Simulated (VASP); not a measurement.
## LaSi2Ru2 under strain

Aim: follow the pressure of LaSi2Ru2 through compression, expansion and shear. All runs use PBEsol. Left out of this account: 1 further run (self-consistent run: a reference on another mesh). The start is a cell from a database of measured crystal structures.

Method: PBEsol; plane waves and PAW (La, Si, Ru_pv), in VASP 6.6.1.

Report form: the programs' logs are mostly left out.

The database entry behind the starting cell has ideal inner coordinates that were not refined, so it need not match the best structure at ambient conditions.

### Step 1. The starting structure

The structure is tetragonal, space group I4/mmm (No. 139). Conventional cell: a = 4.220 Å, b = 4.220 Å, c = 9.951 Å, α = 90.00°, β = 90.00°, γ = 90.00°. Nearest to La lie 10 Si at 3.23 to 3.73 Å and 8 Ru at 3.26 Å. Nearest to Si lie 4 Ru at 2.45 Å and 1 Si at 2.49 Å and 5 La at 3.23 to 3.73 Å. Nearest to Ru lie 4 Si at 2.45 Å and 4 Ru at 2.98 Å and 4 La at 3.26 Å. Farther neighbours are not listed.

Coordinates:

```cif
data_structure
_symmetry_space_group_name_H-M 'I4/mmm'
_symmetry_Int_Tables_number 139
_cell_length_a 4.2196
_cell_length_b 4.2196
_cell_length_c 9.9506
_cell_angle_alpha 90.000
_cell_angle_beta 90.000
_cell_angle_gamma 90.000
_cell_volume 177.17
loop_
_atom_site_label
_atom_site_type_symbol
_atom_site_symmetry_multiplicity
_atom_site_Wyckoff_symbol
_atom_site_fract_x
_atom_site_fract_y
_atom_site_fract_z
_atom_site_occupancy
La1 La 2 a 0.00000 0.00000 0.00000 1
Si1 Si 4 e 0.50000 0.50000 0.87500 1
Ru1 Ru 4 d 0.50000 0.00000 0.75000 1
```

### Step 2. Bands, cell as listed

Levels along the symmetry lines show where the bands peak and cross; KPOINTS_OPT computes them in the converged potential. PBEsol restores the gradient expansion of exchange and is tuned for the cells of solids.

The input, INCAR:

```
SYSTEM = LaSi2Ru2
PREC = Accurate
ENCUT = 400
EDIFF = 1E-06
NELM = 100
ISMEAR = -1
SIGMA = 0.05
LREAL = .FALSE.
ALGO = Normal
GGA = PS
NBANDS = 38
LASPH = .TRUE.
LORBIT = 11
LWAVE = .FALSE.
LCHARG = .FALSE.
KPAR = 4
```

The input, POSCAR:

```
LaSi2Ru2
1.0
   -4.2196000000      0.0000000000      0.0000000000
    0.0000000000      4.2196000000      0.0000000000
    2.1098000000     -2.1098000000     -4.9753000000
La Si Ru
1 2 2
Direct
    0.0000000000      0.0000000000      0.0000000000
    0.6250000000      0.6250000000      0.2500000000
    0.3750000000      0.3750000000      0.7500000000
    0.7500000000      0.2500000000      0.5000000000
    0.2500000000      0.7500000000      0.5000000000
```

The input, KPOINTS:

```
Automatic mesh
0
Gamma
8 8 8
0 0 0
```

The input, KPOINTS_OPT:

```
Line mode
16
Line-mode
Reciprocal
  0.00000000   0.00000000   0.00000000 GAMMA
  0.50000000   0.50000000  -0.50000000 X

  0.50000000   0.50000000  -0.50000000 X
  0.58991125   0.41008875  -0.50000000 Y

  0.58991125   0.41008875  -0.50000000 Y
  0.58991125   0.00000000  -0.29495562 S

  0.58991125   0.00000000  -0.29495562 S
  0.00000000   0.00000000   0.00000000 GAMMA

  0.00000000   0.00000000   0.00000000 GAMMA
  0.00000000   0.00000000   0.50000000 Z

  0.00000000   0.00000000   0.50000000 Z
  0.41008875   0.00000000   0.29495562 S1

  0.41008875   0.00000000   0.29495562 S1
  0.50000000   0.00000000   0.00000000 N

  0.50000000   0.00000000   0.00000000 N
  0.50000000   0.50000000  -0.25000000 P

  0.50000000   0.50000000  -0.25000000 P
  0.41008875   0.41008875   0.08991125 Y1

  0.41008875   0.41008875   0.08991125 Y1
  0.00000000   0.00000000   0.50000000 Z

  0.50000000   0.50000000  -0.50000000 X
  0.50000000   0.50000000  -0.25000000 P
```

PAW data sets: La, Si and Ru_pv (PBE family, release 64).

Started as:

```sh
> mpirun -np 4 vasp_std
```

It took 2.2 min on 4 MPI ranks of Intel Xeon Platinum 8488C (Sapphire Rapids), shared host; peak memory 1.4 GiB.

This run has no spin polarisation. Its electron count is odd, so without a moment it is a metal by construction. Spin-orbit coupling is off here; with elements this heavy it splits and shifts levels by tenths of an eV or more. The cell is typed on its shortest vectors, so the axes of tensors and the coordinates of k-points follow the printed cell and not the standard setting. The PAW data sets were made with PBE, which is usual practice but a small mismatch for other functionals. At this level the cell is under a tension of 6.6 GPa, so at these settings it is away from equilibrium.

Numbers from this step:

| Property | Result |
| --- | --- |
| SCF cycles | 16 |
| electrons | 47 |
| bands | 38 |
| irreducible k-points | 59 |
| symmetry operations | 16 |
| free energy (TOTEN) | -41.41 eV |
| energy at zero smearing | -41.39 eV |
| Fermi energy | 9.771 eV |
| pressure | -6.616 GPa |
| metallic | yes |

Electronic bands along the path, in eV, zero at the Fermi level; # counts the bands kept:

```
          point    #11    #12    #13    #14    #15   #16   #17   #18
              Γ  -0.66  -0.45  -0.35  -0.35   0.13  1.40  1.78  1.78
0.53 of the way  -0.92  -0.89  -0.69   0.04   0.05  1.14  1.86  2.60
              X  -1.22  -0.72  -0.57  -0.51  -0.04  1.74  1.95  2.61
0.53 of the way  -1.28  -0.97  -0.57  -0.19  -0.04  1.74  1.95  2.64
              Y  -1.44  -1.17  -0.57   0.00   0.18  1.75  1.97  2.70
0.53 of the way  -1.69  -1.21  -0.77   0.32   1.08  1.65  2.37  2.72
              S  -1.48  -1.22  -1.16   0.81   0.86  1.42  2.68  2.70
0.47 of the way  -1.24  -0.91  -0.90   0.02   0.26  0.92  2.01  2.24
              Γ  -0.66  -0.45  -0.35  -0.35   0.13  1.40  1.78  1.78
0.47 of the way  -0.02   0.06   0.06   0.09   0.96  1.40  2.24  2.24
              Z   0.09   0.62   0.62   0.97   1.40  2.37  2.54  2.70
0.47 of the way  -0.54  -0.33  -0.03   1.32   1.48  2.34  2.36  2.63
             S1  -1.48  -1.22  -1.16   0.81   0.86  1.42  2.68  2.70
0.47 of the way  -1.46  -1.45  -1.23   0.17   0.72  1.71  2.68  2.72
              N  -1.52  -1.41  -1.06  -0.46   0.60  2.04  2.70  2.79
0.47 of the way  -1.45  -1.03  -0.93  -0.33   0.68  1.87  2.16  2.70
              P  -1.19  -0.54  -0.54  -0.37  -0.37  1.86  1.86  2.64
0.47 of the way  -1.22  -0.85  -0.56  -0.23  -0.15  1.78  1.93  2.64
             Y1  -1.44  -1.17  -0.57   0.00   0.18  1.75  1.97  2.70
0.53 of the way  -1.07  -0.58  -0.51   1.54   1.71  2.08  2.49  2.58
              Z   0.09   0.62   0.62   0.97   1.40  2.37  2.54  2.70
      jump to X  -1.22  -0.72  -0.57  -0.51  -0.04  1.74  1.95  2.61
0.47 of the way  -1.20  -0.63  -0.56  -0.52  -0.12  1.77  1.93  2.62
              P  -1.19  -0.54  -0.54  -0.37  -0.37  1.86  1.86  2.64
```

Of the projections kept (La, Si, Ru), the largest for each band there; the rest of the weight can lie on other orbitals:

```
point      #11      #12      #13      #14      #15      #16      #17      #18
    Γ  Ru 0.85  La 0.77  Ru 0.69  Ru 0.69  Ru 0.97  Ru 1.00  La 0.67  La 0.67
    X  Ru 0.85  Ru 0.53  Ru 0.98  Ru 0.98  Ru 0.71  Ru 0.87  Ru 0.92  La 0.85
    Y  Ru 0.89  Ru 0.89  Ru 0.98  Ru 0.74  Ru 0.75  Ru 0.88  Ru 0.82  La 0.85
    S  Ru 0.91  Ru 0.97  Ru 0.98  Ru 0.56  Ru 0.68  Ru 0.49  La 0.89  La 0.82
    Γ  Ru 0.85  La 0.77  Ru 0.69  Ru 0.69  Ru 0.97  Ru 1.00  La 0.67  La 0.67
    Z  Ru 1.00  Ru 0.77  Ru 0.77  La 0.47  Ru 1.00  Ru 0.75  La 0.97  La 0.94
```

Force by atom:

```
atom  x (eV/Å)  y (eV/Å)  z (eV/Å)  size
 La1      0.00      0.00      0.00  0.00
 Si2      0.00      0.00     -1.68  1.68
 Si3      0.00      0.00      1.68  1.68
 Ru4      0.00      0.00      0.00  0.00
 Ru5      0.00      0.00      0.00  0.00
```

There is no gap at this level.

### Step 3. Bands, volume times 1.04

The cell is expanded evenly, with fractional positions held.

INCAR is that of step 2.

Edit POSCAR of step 2 so:

```diff
@@ -2,5 +2,5 @@
 1.0
-   -4.2196000000      0.0000000000      0.0000000000
-    0.0000000000      4.2196000000      0.0000000000
-    2.1098000000     -2.1098000000     -4.9753000000
+   -4.2751274204      0.0000000000      0.0000000000
+    0.0000000000      4.2751274204      0.0000000000
+    2.1375637102     -2.1375637102     -5.0407719818
 La Si Ru
```

KPOINTS is that of step 2.

KPOINTS_OPT is that of step 2.

Started as:

```sh
> mpirun -np 4 vasp_std
```

Run time: 2.1 min. Hardware: 4 MPI ranks; peak memory 1.4 GiB.

Numbers from this step:

```yaml
free_energy_toten: -41.21 eV
energy_at_zero_smearing: -41.20 eV
fermi_energy: 9.273 eV
pressure: -11.70 GPa
```

Electronic bands along the path, in eV, zero at the Fermi level; # counts the bands kept:

```
          point    #11    #12    #13    #14    #15   #16   #17   #18
              Γ  -0.64  -0.36  -0.31  -0.31   0.12  1.31  1.74  1.74
0.47 of the way  -0.82  -0.78  -0.67   0.02   0.03  1.05  1.71  2.40
              X  -1.20  -0.66  -0.53  -0.48  -0.08  1.63  1.83  2.50
0.53 of the way  -1.26  -0.90  -0.53  -0.17  -0.08  1.63  1.83  2.53
              Y  -1.41  -1.09  -0.54  -0.02   0.19  1.64  1.85  2.59
0.53 of the way  -1.60  -1.14  -0.73   0.32   1.04  1.58  2.25  2.59
              S  -1.39  -1.15  -1.10   0.79   0.85  1.36  2.56  2.58
0.47 of the way  -1.16  -0.87  -0.85   0.00   0.27  0.92  1.92  2.18
              Γ  -0.64  -0.36  -0.31  -0.31   0.12  1.31  1.74  1.74
0.47 of the way  -0.04   0.05   0.05   0.08   0.96  1.31  2.16  2.16
              Z   0.08   0.57   0.57   0.96   1.31  2.27  2.43  2.58
0.47 of the way  -0.53  -0.31  -0.04   1.26   1.43  2.25  2.28  2.54
             S1  -1.39  -1.15  -1.10   0.79   0.85  1.36  2.56  2.58
0.47 of the way  -1.38  -1.37  -1.16   0.18   0.73  1.65  2.55  2.60
              N  -1.43  -1.34  -0.99  -0.42   0.61  1.96  2.57  2.65
0.47 of the way  -1.41  -0.97  -0.88  -0.30   0.65  1.79  2.05  2.58
              P  -1.18  -0.51  -0.51  -0.37  -0.37  1.75  1.75  2.52
0.47 of the way  -1.21  -0.80  -0.53  -0.21  -0.18  1.68  1.81  2.52
             Y1  -1.41  -1.09  -0.54  -0.02   0.19  1.64  1.85  2.59
0.47 of the way  -1.26  -0.68  -0.55   1.31   1.63  1.84  2.45  2.48
              Z   0.08   0.57   0.57   0.96   1.31  2.27  2.43  2.58
      jump to X  -1.20  -0.66  -0.53  -0.48  -0.08  1.63  1.83  2.50
0.47 of the way  -1.19  -0.58  -0.53  -0.49  -0.16  1.66  1.81  2.51
              P  -1.18  -0.51  -0.51  -0.37  -0.37  1.75  1.75  2.52
```

Of the projections kept (La, Si, Ru), the largest for each band there; the rest of the weight can lie on other orbitals:

```
point      #11      #12      #13      #14      #15      #16      #17      #18
    Γ  Ru 0.85  La 0.75  Ru 0.70  Ru 0.70  Ru 0.96  Ru 1.00  La 0.68  La 0.68
    X  Ru 0.87  Ru 0.54  Ru 0.98  Ru 0.98  Ru 0.74  Ru 0.88  Ru 0.92  La 0.86
    Y  Ru 0.90  Ru 0.90  Ru 0.98  Ru 0.76  Ru 0.75  Ru 0.89  Ru 0.83  La 0.86
    S  Ru 0.91  Ru 0.97  Ru 0.98  Ru 0.57  Ru 0.69  Ru 0.50  La 0.90  La 0.84
    Γ  Ru 0.85  La 0.75  Ru 0.70  Ru 0.70  Ru 0.96  Ru 1.00  La 0.68  La 0.68
    Z  Ru 1.00  Ru 0.78  Ru 0.78  La 0.47  Ru 1.00  Ru 0.75  La 0.97  La 0.95
```

Force by atom:

```
atom  x (eV/Å)  y (eV/Å)  z (eV/Å)  size
 La1      0.00      0.00      0.00  0.00
 Si2      0.00      0.00     -1.84  1.84
 Si3      0.00      0.00      1.84  1.84
 Ru4      0.00      0.00      0.00  0.00
 Ru5      0.00      0.00      0.00  0.00
```

 The pressure is -11.70 GPa.

For the pressure, step 2 gave -6.62 GPa; this run, with cell volume +4.0 %, gives -11.7 GPa.

### Step 4. Bands, volume times 1.08

INCAR is that of step 3.

Edit POSCAR of step 3 so:

```diff
@@ -2,5 +2,5 @@
 1.0
-   -4.2751274204      0.0000000000      0.0000000000
-    0.0000000000      4.2751274204      0.0000000000
-    2.1375637102     -2.1375637102     -5.0407719818
+   -4.3292487028      0.0000000000      0.0000000000
+    0.0000000000      4.3292487028      0.0000000000
+    2.1646243514     -2.1646243514     -5.1045859965
 La Si Ru
```

KPOINTS is that of step 3.

KPOINTS_OPT is that of step 3.

Started as:

```sh
> mpirun -np 4 vasp_std
```

It took 2.1 min on 4 MPI ranks; peak memory 1.4 GiB.

Numbers from this step:

* free energy (TOTEN): -40.91 eV
* energy at zero smearing: -40.90 eV
* Fermi energy: 8.812 eV
* pressure: -15.75 GPa

Electronic bands along the path, in eV, zero at the Fermi level; # counts the bands kept:

```
          point    #11    #12    #13    #14    #15   #16   #17   #18
              Γ  -0.62  -0.29  -0.28  -0.28   0.11  1.22  1.68  1.68
0.53 of the way  -0.81  -0.79  -0.61  -0.07   0.07  1.09  1.65  2.37
              X  -1.18  -0.60  -0.50  -0.45  -0.12  1.53  1.72  2.39
0.53 of the way  -1.24  -0.85  -0.50  -0.15  -0.11  1.54  1.72  2.41
              Y  -1.37  -1.02  -0.51  -0.03   0.20  1.54  1.73  2.47
0.53 of the way  -1.51  -1.08  -0.69   0.31   1.01  1.52  2.13  2.47
              S  -1.31  -1.09  -1.04   0.77   0.84  1.31  2.44  2.46
0.53 of the way  -0.93  -0.69  -0.65  -0.18   0.19  1.01  1.72  2.00
              Γ  -0.62  -0.29  -0.28  -0.28   0.11  1.22  1.68  1.68
0.47 of the way  -0.06   0.05   0.05   0.07   0.96  1.22  2.08  2.08
              Z   0.07   0.52   0.52   0.94   1.22  2.17  2.32  2.46
0.47 of the way  -0.51  -0.30  -0.04   1.21   1.38  2.16  2.20  2.45
             S1  -1.31  -1.09  -1.04   0.77   0.84  1.31  2.44  2.46
0.53 of the way  -1.33  -1.27  -1.10   0.08   0.70  1.64  2.43  2.48
              N  -1.34  -1.27  -0.94  -0.38   0.62  1.88  2.44  2.51
0.47 of the way  -1.37  -0.93  -0.84  -0.27   0.62  1.72  1.94  2.47
              P  -1.16  -0.48  -0.48  -0.37  -0.37  1.64  1.64  2.41
0.47 of the way  -1.19  -0.75  -0.50  -0.20  -0.20  1.58  1.70  2.41
             Y1  -1.37  -1.02  -0.51  -0.03   0.20  1.54  1.73  2.47
0.47 of the way  -1.21  -0.65  -0.52   1.27   1.53  1.78  2.34  2.35
              Z   0.07   0.52   0.52   0.94   1.22  2.17  2.32  2.46
      jump to X  -1.18  -0.60  -0.50  -0.45  -0.12  1.53  1.72  2.39
0.53 of the way  -1.17  -0.53  -0.49  -0.46  -0.20  1.57  1.69  2.40
              P  -1.16  -0.48  -0.48  -0.37  -0.37  1.64  1.64  2.41
```

Of the projections kept (La, Si, Ru), the largest for each band there; the rest of the weight can lie on other orbitals:

```
point      #11      #12      #13      #14      #15      #16      #17      #18
    Γ  Ru 0.86  La 0.71  Ru 0.71  Ru 0.71  Ru 0.96  Ru 1.00  La 0.69  La 0.69
    X  Ru 0.88  Ru 0.55  Ru 0.99  Ru 0.98  Ru 0.76  Ru 0.89  Ru 0.93  La 0.87
    Y  Ru 0.91  Ru 0.90  Ru 0.98  Ru 0.78  Ru 0.75  Ru 0.90  Ru 0.84  La 0.87
    S  Ru 0.91  Ru 0.97  Ru 0.98  Ru 0.56  Ru 0.69  Ru 0.51  La 0.91  La 0.85
    Γ  Ru 0.86  La 0.71  Ru 0.71  Ru 0.71  Ru 0.96  Ru 1.00  La 0.69  La 0.69
    Z  Ru 1.00  Ru 0.79  Ru 0.79  La 0.47  Ru 1.00  Ru 0.75  La 0.97  La 0.96
```

Force by atom:

```
atom  x (eV/Å)  y (eV/Å)  z (eV/Å)  size
 La1      0.00      0.00      0.00  0.00
 Si2      0.00      0.00     -1.96  1.96
 Si3      0.00      0.00      1.96  1.96
 Ru4      0.00      0.00      0.00  0.00
 Ru5      0.00      0.00      0.00  0.00
```

 The pressure is -15.75 GPa.

For the pressure, step 2 gave -6.62 GPa; this run, with cell volume +8.0 %, gives -15.8 GPa.

### Step 5. Bands, sheared, principal strains -3.1, +0.9, +2.3 %

The cell is sheared at fixed volume, which lowers its symmetry.

INCAR is that of step 4.

Edit POSCAR of step 4 so:

```diff
@@ -2,5 +2,5 @@
 1.0
-   -4.3292487028      0.0000000000      0.0000000000
-    0.0000000000      4.3292487028      0.0000000000
-    2.1646243514     -2.1646243514     -5.1045859965
+   -4.2301610000      0.0518340000      0.0647060000
+   -0.0518340000      4.1746790000     -0.0721210000
+    2.2172920000     -2.0282190000     -5.0160050000
 La Si Ru
```

KPOINTS is that of step 4.

The input, KPOINTS_OPT:

```
Line mode
16
Line-mode
Reciprocal
  0.00000000   0.50000000   0.00000000 X
  0.00000000   0.00000000   0.00000000 GAMMA

  0.00000000   0.00000000   0.00000000 GAMMA
  0.50000000   0.00000000  -0.50000000 Y

  0.50000000   0.50000000  -0.50000000 L
  0.00000000   0.00000000   0.00000000 GAMMA

  0.00000000   0.00000000   0.00000000 GAMMA
 -0.50000000   0.00000000   0.00000000 Z

 -0.50000000   0.50000000   0.00000000 N
  0.00000000   0.00000000   0.00000000 GAMMA

  0.00000000   0.00000000   0.00000000 GAMMA
  0.00000000   0.00000000  -0.50000000 M

  0.00000000   0.50000000  -0.50000000 R
  0.00000000   0.00000000   0.00000000 GAMMA
```

Started as:

```sh
> mpirun -np 4 vasp_std
```

The job ended after 4.2 min (4 MPI ranks; peak memory 3.6 GiB; 17 min of CPU time).

The path and its labels are those of the sheared lattice, so a letter need not mean the same point as in the unstrained cell.

Numbers from this step:

- irreducible k-points: 260
- symmetry operations: 2
- free energy (TOTEN): -41.34 eV
- energy at zero smearing: -41.32 eV
- Fermi energy: 9.777 eV
- pressure: -6.234 GPa

The electronic bands at the labelled points (eV, zero at the Fermi level; # counts the bands kept):

```
          point    #11    #12    #13    #14    #15   #16   #17   #18
              X  -1.47  -1.46  -1.05  -0.55   0.60  2.03  2.63  2.63
0.47 of the way  -0.92  -0.71  -0.59  -0.43   0.65  0.98  2.06  2.11
              Γ  -0.73  -0.49  -0.31  -0.21   0.17  1.43  1.75  1.84
0.53 of the way  -0.89  -0.75  -0.65  -0.42   0.68  1.03  2.05  2.14
              Y  -1.50  -1.46  -1.03  -0.50   0.65  2.03  2.58  2.64
      jump to L  -1.17  -0.80  -0.62  -0.41   0.10  1.62  2.17  2.56
0.47 of the way  -0.97  -0.83  -0.57  -0.07   0.26  1.14  2.02  2.57
              Γ  -0.73  -0.49  -0.31  -0.21   0.17  1.43  1.75  1.84
0.47 of the way  -0.76  -0.68  -0.60  -0.32   0.47  1.08  2.00  2.04
              Z  -1.54  -1.38  -1.11  -0.47   0.55  2.02  2.71  2.77
      jump to N  -1.31  -0.67  -0.58  -0.45  -0.12  1.80  1.91  2.54
0.53 of the way  -0.90  -0.87  -0.75  -0.02   0.03  0.98  1.72  2.52
              Γ  -0.73  -0.49  -0.31  -0.21   0.17  1.43  1.75  1.84
0.47 of the way  -0.12   0.05   0.12   0.15   0.93  1.43  2.22  2.26
              M   0.13   0.58   0.69   0.85   1.42  2.34  2.51  2.65
      jump to R  -1.51  -1.37  -1.14  -0.51   0.48  2.02  2.71  2.77
0.53 of the way  -0.80  -0.60  -0.59  -0.31   0.43  1.03  1.97  2.05
              Γ  -0.73  -0.49  -0.31  -0.21   0.17  1.43  1.75  1.84
```

Of the projections kept (La, Si, Ru), the largest for each band there; the rest of the weight can lie on other orbitals:

```
point      #11      #12      #13      #14      #15      #16      #17      #18
    X  Ru 0.96  Ru 0.96  Ru 0.91  Ru 0.72  Ru 0.63  La 0.69  La 0.82  Ru 0.56
    Γ  Ru 0.84  La 0.59  Ru 0.73  Ru 0.59  Ru 0.97  Ru 1.00  La 0.67  La 0.70
    Y  Ru 0.96  Ru 0.96  Ru 0.90  Ru 0.73  Ru 0.61  La 0.70  Ru 0.55  La 0.84
    L  Ru 0.86  Ru 0.58  Ru 0.96  Ru 0.98  Ru 0.70  Ru 0.88  Ru 0.91  La 0.83
    Γ  Ru 0.84  La 0.59  Ru 0.73  Ru 0.59  Ru 0.97  Ru 1.00  La 0.67  La 0.70
    Z  Ru 0.96  Ru 0.97  Ru 0.90  Ru 0.75  Ru 0.61  La 0.74  La 0.86  La 0.93
```

Force by atom:

```
atom  x (eV/Å)  y (eV/Å)  z (eV/Å)  size
 La1      0.00      0.00      0.00  0.00
 Si2      0.07      0.13     -1.59  1.59
 Si3     -0.07     -0.13      1.59  1.59
 Ru4      0.22     -0.29     -0.10  0.37
 Ru5     -0.22      0.29      0.10  0.37
```

 The pressure is -6.23 GPa, and the symmetry operations fall from 16 to 2.

(Part 1 of 2 ends here.)

[Lines on the potential files, build, host, timing and source positions are cut from VASP's logs without a mark.]

[Logs are printed without paths, hosts, clocks, repeated set-up lines and the standing remarks that a program may print on its own settings, such as how far it seeks lower states.]

[Hosts, paths, dates, database ids (printed as entryN), source tags and the programs' standing remarks are cut or masked in the printed files.]

[A measured line is paired with the nearest computed mode of its activity, which favours agreement.]

[In band tables of VASP the shares of atoms and orbitals are scaled to a sum of 1 inside the atoms' spheres.]
